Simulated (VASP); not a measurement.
# PbO2 with PBE + D4: from relaxation to properties, part 2 of 2

What structure does PbO2 take at this level, and what are its properties? The start is a computed cell from the Materials Project.

VASP 6.6.1, plane waves and PAW; the level of theory is named at each step.

So far. Step 7 (Bands along the symmetry lines (r2SCAN)): At the points sampled the bands stay 0.02 eV apart, which the smearing bridges, so the run fills both edges in part. Step 8 (Vibrations at Γ (PBE + D4)): The three acoustic modes lie within 0.2 cm⁻¹ of zero, but one optical mode is imaginary, so the cell is a saddle point and not a minimum.

### 9. Volume scan with PBE + D4

An equation of state needs energies on both sides of the minimum, all on one mesh and cutoff.

Input file INCAR:

```
SYSTEM = PbO2
PREC = Accurate
ENCUT = 520
EDIFF = 1E-06
NELM = 100
ISMEAR = 0
SIGMA = 0.05
LREAL = .FALSE.
ALGO = Normal
GGA = PE
IVDW = 13
NBANDS = 32
LORBIT = 11
LWAVE = .FALSE.
LCHARG = .FALSE.
KPAR = 2
ISIF = 2
```

Input file POSCAR:

```
PbO2
1.0
    4.9208382334      0.0000000000      0.0000000000
    0.0000000000      4.9208382334      0.0000000000
    0.0000000000      0.0000000000      3.3724000981
Pb O
2 4
Direct
    0.5000000000      0.5000000000      0.5000000000
    0.0000000000      0.0000000000      0.0000000000
    0.6926567864      0.6926567864      0.0000000000
    0.8073432136      0.1926567864      0.5000000000
    0.1926567864      0.8073432136      0.5000000000
    0.3073432136      0.3073432136      0.0000000000
```

Input file KPOINTS:

```
Automatic mesh
0
Gamma
4 4 6
0 0 0
```

Potentials, in the order of the species: Pb_d and O (PBE family, release 64).

Run with:

```sh
$ mpirun -np 2 vasp_std
```

Wall time 21 s (2 MPI ranks of Intel Xeon 6975P-C (Granite Rapids), shared host); peak memory 0.42 GiB.

The gap is read on the k-mesh alone, so it is an upper bound where the band edges lie off the mesh. The scan keeps the cell's shape and the fractional positions fixed.

A gap read on the k-mesh alone can miss the band edges.

This step gave:

* SCF cycles: 14
* irreducible k-points: 24
* free energy (TOTEN): -33.21 eV
* Fermi energy: 4.627 eV
* pressure: 9.578 GPa
* metallic: no
* valence top at k: 0, 0, 0.1667
* conduction bottom at k: 0, 0, 0
* least direct gap at k: 0, 0, 0
* gap on the k-mesh: 0.1890 eV
* least direct gap on the k-mesh: 0.6035 eV

Force by atom:

```csv
atom,x (eV/Å),y (eV/Å),z (eV/Å),size
Pb1,0.000,0.000,0.000,0.000
Pb2,0.000,0.000,0.000,0.000
O3,0.100,0.100,0.000,0.141
O4,-0.100,0.100,0.000,0.141
O5,0.100,-0.100,0.000,0.141
O6,-0.100,-0.100,0.000,0.141
```

The pressure here is 9.58 GPa.

### 10. Volume scan with PBE + D4 (run 2)

INCAR is that of step 9.

Edit POSCAR of step 9 so:

```diff
@@ -2,5 +2,5 @@
 1.0
-    4.9208382334      0.0000000000      0.0000000000
-    0.0000000000      4.9208382334      0.0000000000
-    0.0000000000      0.0000000000      3.3724000981
+    4.9554931656      0.0000000000      0.0000000000
+    0.0000000000      4.9554931656      0.0000000000
+    0.0000000000      0.0000000000      3.3961501770
 Pb O
```

KPOINTS is that of step 9.

Run with:

```sh
$ mpirun -np 2 vasp_std
```

Run time: 20 s. Hardware: 2 MPI ranks; peak memory 0.43 GiB.

Numbers from this step:

- free energy (TOTEN): -33.30 eV
- Fermi energy: 4.407 eV
- pressure: 5.967 GPa
- gap on the k-mesh: 0.1814 eV
- least direct gap on the k-mesh: 0.6771 eV

Force by atom:

```csv
atom,x (eV/Å),y (eV/Å),z (eV/Å),size
Pb1,0.0000,0.0000,0.0000,0.0000
Pb2,0.0000,0.0000,0.0000,0.0000
O3,0.0612,0.0612,0.0000,0.0865
O4,-0.0612,0.0612,0.0000,0.0865
O5,0.0612,-0.0612,0.0000,0.0865
O6,-0.0612,-0.0612,0.0000,0.0865
```

The pressure falls from 9.58 to 5.97 GPa.

The run ends at a pressure of 5.97 GPa, with forces up to 0.087 eV/Å.

### 11. Volume scan with PBE + D4 (run 3)

INCAR is that of step 10.

Edit POSCAR of step 10 so:

```diff
@@ -2,5 +2,5 @@
 1.0
-    4.9554931656      0.0000000000      0.0000000000
-    0.0000000000      4.9554931656      0.0000000000
-    0.0000000000      0.0000000000      3.3961501770
+    4.9896700605      0.0000000000      0.0000000000
+    0.0000000000      4.9896700605      0.0000000000
+    0.0000000000      0.0000000000      3.4195726425
 Pb O
```

KPOINTS is that of step 10.

Run with:

```sh
$ mpirun -np 2 vasp_std
```

Wall time 19 s (2 MPI ranks); peak memory 0.42 GiB; 37 s of CPU time.

The pressure falls from 5.97 to 2.78 GPa.

The run ends at a pressure of 2.78 GPa, with forces up to 0.037 eV/Å.

### 12. Volume scan with PBE + D4 (run 4)

INCAR is that of step 11.

Edit POSCAR of step 11 so:

```diff
@@ -2,5 +2,5 @@
 1.0
-    4.9896700605      0.0000000000      0.0000000000
-    0.0000000000      4.9896700605      0.0000000000
-    0.0000000000      0.0000000000      3.4195726425
+    5.0233850701      0.0000000000      0.0000000000
+    0.0000000000      5.0233850701      0.0000000000
+    0.0000000000      0.0000000000      3.4426785640
 Pb O
```

KPOINTS is that of step 11.

Run with:

```sh
$ mpirun -np 2 vasp_std
```

Wall time 18 s (2 MPI ranks); peak memory 0.43 GiB.

The pressure falls from 2.78 to -0.06 GPa, so it vanishes between these two volumes.

### 13. Volume scan with PBE + D4 (run 5)

INCAR is that of step 12.

Edit POSCAR of step 12 so:

```diff
@@ -2,5 +2,5 @@
 1.0
-    5.0233850701      0.0000000000      0.0000000000
-    0.0000000000      5.0233850701      0.0000000000
-    0.0000000000      0.0000000000      3.4426785640
+    5.0566534904      0.0000000000      0.0000000000
+    0.0000000000      5.0566534904      0.0000000000
+    0.0000000000      0.0000000000      3.4654784242
 Pb O
```

KPOINTS is that of step 12.

Run with:

```sh
$ mpirun -np 2 vasp_std
```

Run time: 19 s. Hardware: 2 MPI ranks; peak memory 0.43 GiB.

The pressure falls from -0.06 to -2.54 GPa.

The run ends at a pressure of -2.54 GPa, with forces up to 0.051 eV/Å.

### 14. Volume scan with PBE + D4 (run 6)

INCAR is that of step 13.

Edit POSCAR of step 13 so:

```diff
@@ -2,5 +2,5 @@
 1.0
-    5.0566534904      0.0000000000      0.0000000000
-    0.0000000000      5.0566534904      0.0000000000
-    0.0000000000      0.0000000000      3.4654784242
+    5.0894898228      0.0000000000      0.0000000000
+    0.0000000000      5.0894898228      0.0000000000
+    0.0000000000      0.0000000000      3.4879821614
 Pb O
```

KPOINTS is that of step 13.

Run with:

```sh
$ mpirun -np 2 vasp_std
```

Run time: 18 s. Hardware: 2 MPI ranks; peak memory 0.43 GiB.

The pressure falls from -2.54 to -4.75 GPa.

The run ends at a pressure of -4.75 GPa, with forces up to 0.089 eV/Å.

### 15. Volume scan with PBE + D4 (run 7)

A prediction first. A parabola through the 6 pressures of evenly scaled cells so far, P = -0.06 -133.3 t +360 t² GPa with t = ln(V/V₁) and V₁ the volume at scale 1, gives -6.61 GPa at t = +0.0583.

INCAR is that of step 14.

Edit POSCAR of step 14 so:

```diff
@@ -2,5 +2,5 @@
 1.0
-    5.0894898228      0.0000000000      0.0000000000
-    0.0000000000      5.0894898228      0.0000000000
-    0.0000000000      0.0000000000      3.4879821614
+    5.1219078294      0.0000000000      0.0000000000
+    0.0000000000      5.1219078294      0.0000000000
+    0.0000000000      0.0000000000      3.5101992073
 Pb O
```

KPOINTS is that of step 14.

Run with:

```sh
$ mpirun -np 2 vasp_std
```

Elapsed: 20 s, on 2 MPI ranks; peak memory 0.43 GiB; 39 s of CPU time.

The pressure falls from -4.75 to -6.65 GPa. The parabola predicted -6.61 GPa, +0.05 GPa off.

### 16. Side by side

Times are for 2 MPI ranks of Intel Xeon 6975P-C (Granite Rapids), shared host. The runs compared:

```csv
no.,volume scale,energy above the lowest point (meV/atom),pressure (GPa),time,memory (GiB)
1,0.94,25.37,9.578,21 s,0.42
2,0.96,11.02,5.967,20 s,0.43
3,0.98,2.8,2.779,19 s,0.42
4,1,0,-0.05769,18 s,0.43
5,1.02,2.03,-2.545,19 s,0.43
6,1.04,8.25,-4.745,18 s,0.43
7,1.06,18.21,-6.653,20 s,0.43
```

### 17. Fit for PBE + D4

This step: Birch-Murnaghan fit, PBE with D4; plane waves and PAW (VASP 6.6.1).

Derived from the runs above.

This step gave:

```
pressure derivative of the bulk modulus : 5.254
r.m.s. error of the fit                 : 8.04e-6 eV/atom
minimum inside the sampled range        : yes
bulk modulus                            : 131.5 GPa
equilibrium volume of the fit           : 14.50 Å³/atom
```

Energy above the fitted minimum against volume:

```csv
volume (Å³/atom),energy above the fitted minimum (eV/atom)
13.610,0.0254
13.900,0.0110
14.189,0.00280
14.479,-7.7e-6
14.769,0.00203
15.058,0.00825
15.348,0.0182
```

The fitted volume lies +0.12 % from the relaxed one. At a finite cutoff and mesh the minimum of the energy and the zero of the stress don't quite coincide, and the relaxation stops at a threshold. The atoms bear forces along the scan, since they were held; freeing them would lower the modulus.

### 18. Band structure (PBE + D4), changed input

This step: PBE with D4; plane waves and PAW (Pb_d, O) (VASP 6.6.1).

This run is made with a changed input; what comes of it follows.

Input file INCAR:

```
SYSTEM = PbO2
PREC = Accurate
ENCUT = 520
EDIFF = 1E-14
NELM = 70
ISMEAR = 0
SIGMA = 0.05
LREAL = .FALSE.
ALGO = Normal
GGA = PE
IVDW = 13
NBANDS = 42
LORBIT = 11
LWAVE = .FALSE.
LCHARG = .FALSE.
KPAR = 2
```

Edit POSCAR of step 15 so:

```diff
@@ -2,5 +2,5 @@
 1.0
-    5.1219078294      0.0000000000      0.0000000000
-    0.0000000000      5.1219078294      0.0000000000
-    0.0000000000      0.0000000000      3.5101992073
+    5.0233850701      0.0000000000      0.0000000000
+    0.0000000000      5.0233850701      0.0000000000
+    0.0000000000      0.0000000000      3.4426785640
 Pb O
```

KPOINTS is that of step 15.

Input file KPOINTS_OPT:

```
Line mode
16
Line-mode
Reciprocal
  0.00000000   0.00000000   0.00000000 GAMMA
  0.00000000   0.50000000   0.00000000 X

  0.00000000   0.50000000   0.00000000 X
  0.50000000   0.50000000   0.00000000 M

  0.50000000   0.50000000   0.00000000 M
  0.00000000   0.00000000   0.00000000 GAMMA

  0.00000000   0.00000000   0.00000000 GAMMA
  0.00000000   0.00000000   0.50000000 Z

  0.00000000   0.00000000   0.50000000 Z
  0.00000000   0.50000000   0.50000000 R

  0.00000000   0.50000000   0.50000000 R
  0.50000000   0.50000000   0.50000000 A

  0.50000000   0.50000000   0.50000000 A
  0.00000000   0.00000000   0.50000000 Z

  0.00000000   0.50000000   0.00000000 X
  0.00000000   0.50000000   0.50000000 R

  0.50000000   0.50000000   0.00000000 M
  0.50000000   0.50000000   0.50000000 A
```

Run with:

```sh
$ mpirun -np 2 vasp_std
```

The job ended after 4.6 min (2 MPI ranks).

The run was cut off at its time limit.

The fault in the input: threshold below the noise (EDIFF = 1e-14). An EDIFF of 1E-06 to 1E-08 can be reached; this one can't.

### 19. What came out

```json
{
  "relaxed volume": "14.48 Å³/atom",
  "relaxed conventional cell a, b, c": "5.023, 5.023, 3.443 Å",
  "space group after relaxing, within 0.02 Å": "P4_2/mnm (No. 136)",
  "band gap": "none; the bands touch or overlap by little",
  "band gap (r2SCAN)": "0.02 eV, under the smearing",
  "highest zone-centre mode": "606 cm⁻¹",
  "imaginary zone-centre modes": "1, down to 49i cm⁻¹",
  "bulk modulus from the fit": "131 GPa",
  "volume from the fit": "14.5 Å³/atom"
}
```

**Reading.** With PBE + D4, PbO2 relaxes to 14.48 Å³/atom in space group P4_2/mnm (held by the symmetry of the run), has valence and conduction bands that touch or overlap by little (a semimetal, or a small gap that this level closes) and has a bulk modulus of 131 GPa at fixed shape and positions, an upper bound. Band structure (PBE + D4): Filled and empty bands come within 0.06 eV on the points of this path, too close for the path to tell a gap from a crossing. Bands along the symmetry lines (r2SCAN): Filled and empty bands come within 0.06 eV on the points of this path, too close for the path to tell a gap from a crossing. Vibrations at Γ (PBE + D4): The highest mode in this list at Γ, 606.1 cm⁻¹, is mostly motion of O (100 % of the kinetic energy). 1 mode is imaginary, down to 49.1i cm⁻¹: the energy falls along it. The other levels ran on the cell relaxed with PBE + D4, and without spin-orbit coupling unless named. Spin-orbit coupling is left out, and with elements this heavy it would split and shift bands near the edges, and it can change the kind of a small gap. Imaginary modes at Γ mean that the cell would distort to a lower symmetry. No search among competing phases was made, and a listed structure need not be the one stable at ambient conditions. All values are for a static lattice at zero temperature.

[Lines on the potential files, build, host, timing and source positions are cut from VASP's logs without a mark.]

[Logs are printed without paths, hosts, clocks, repeated set-up lines and the standing remarks that a program may print on its own settings, such as how far it seeks lower states.]

[Hosts, paths, dates, database ids (printed as entryN), source tags and the programs' standing remarks are cut or masked in the printed files.]

[A measured line is paired with the nearest computed mode of its activity, which favours agreement.]

[In band tables of VASP the shares of atoms and orbitals are scaled to a sum of 1 inside the atoms' spheres.]
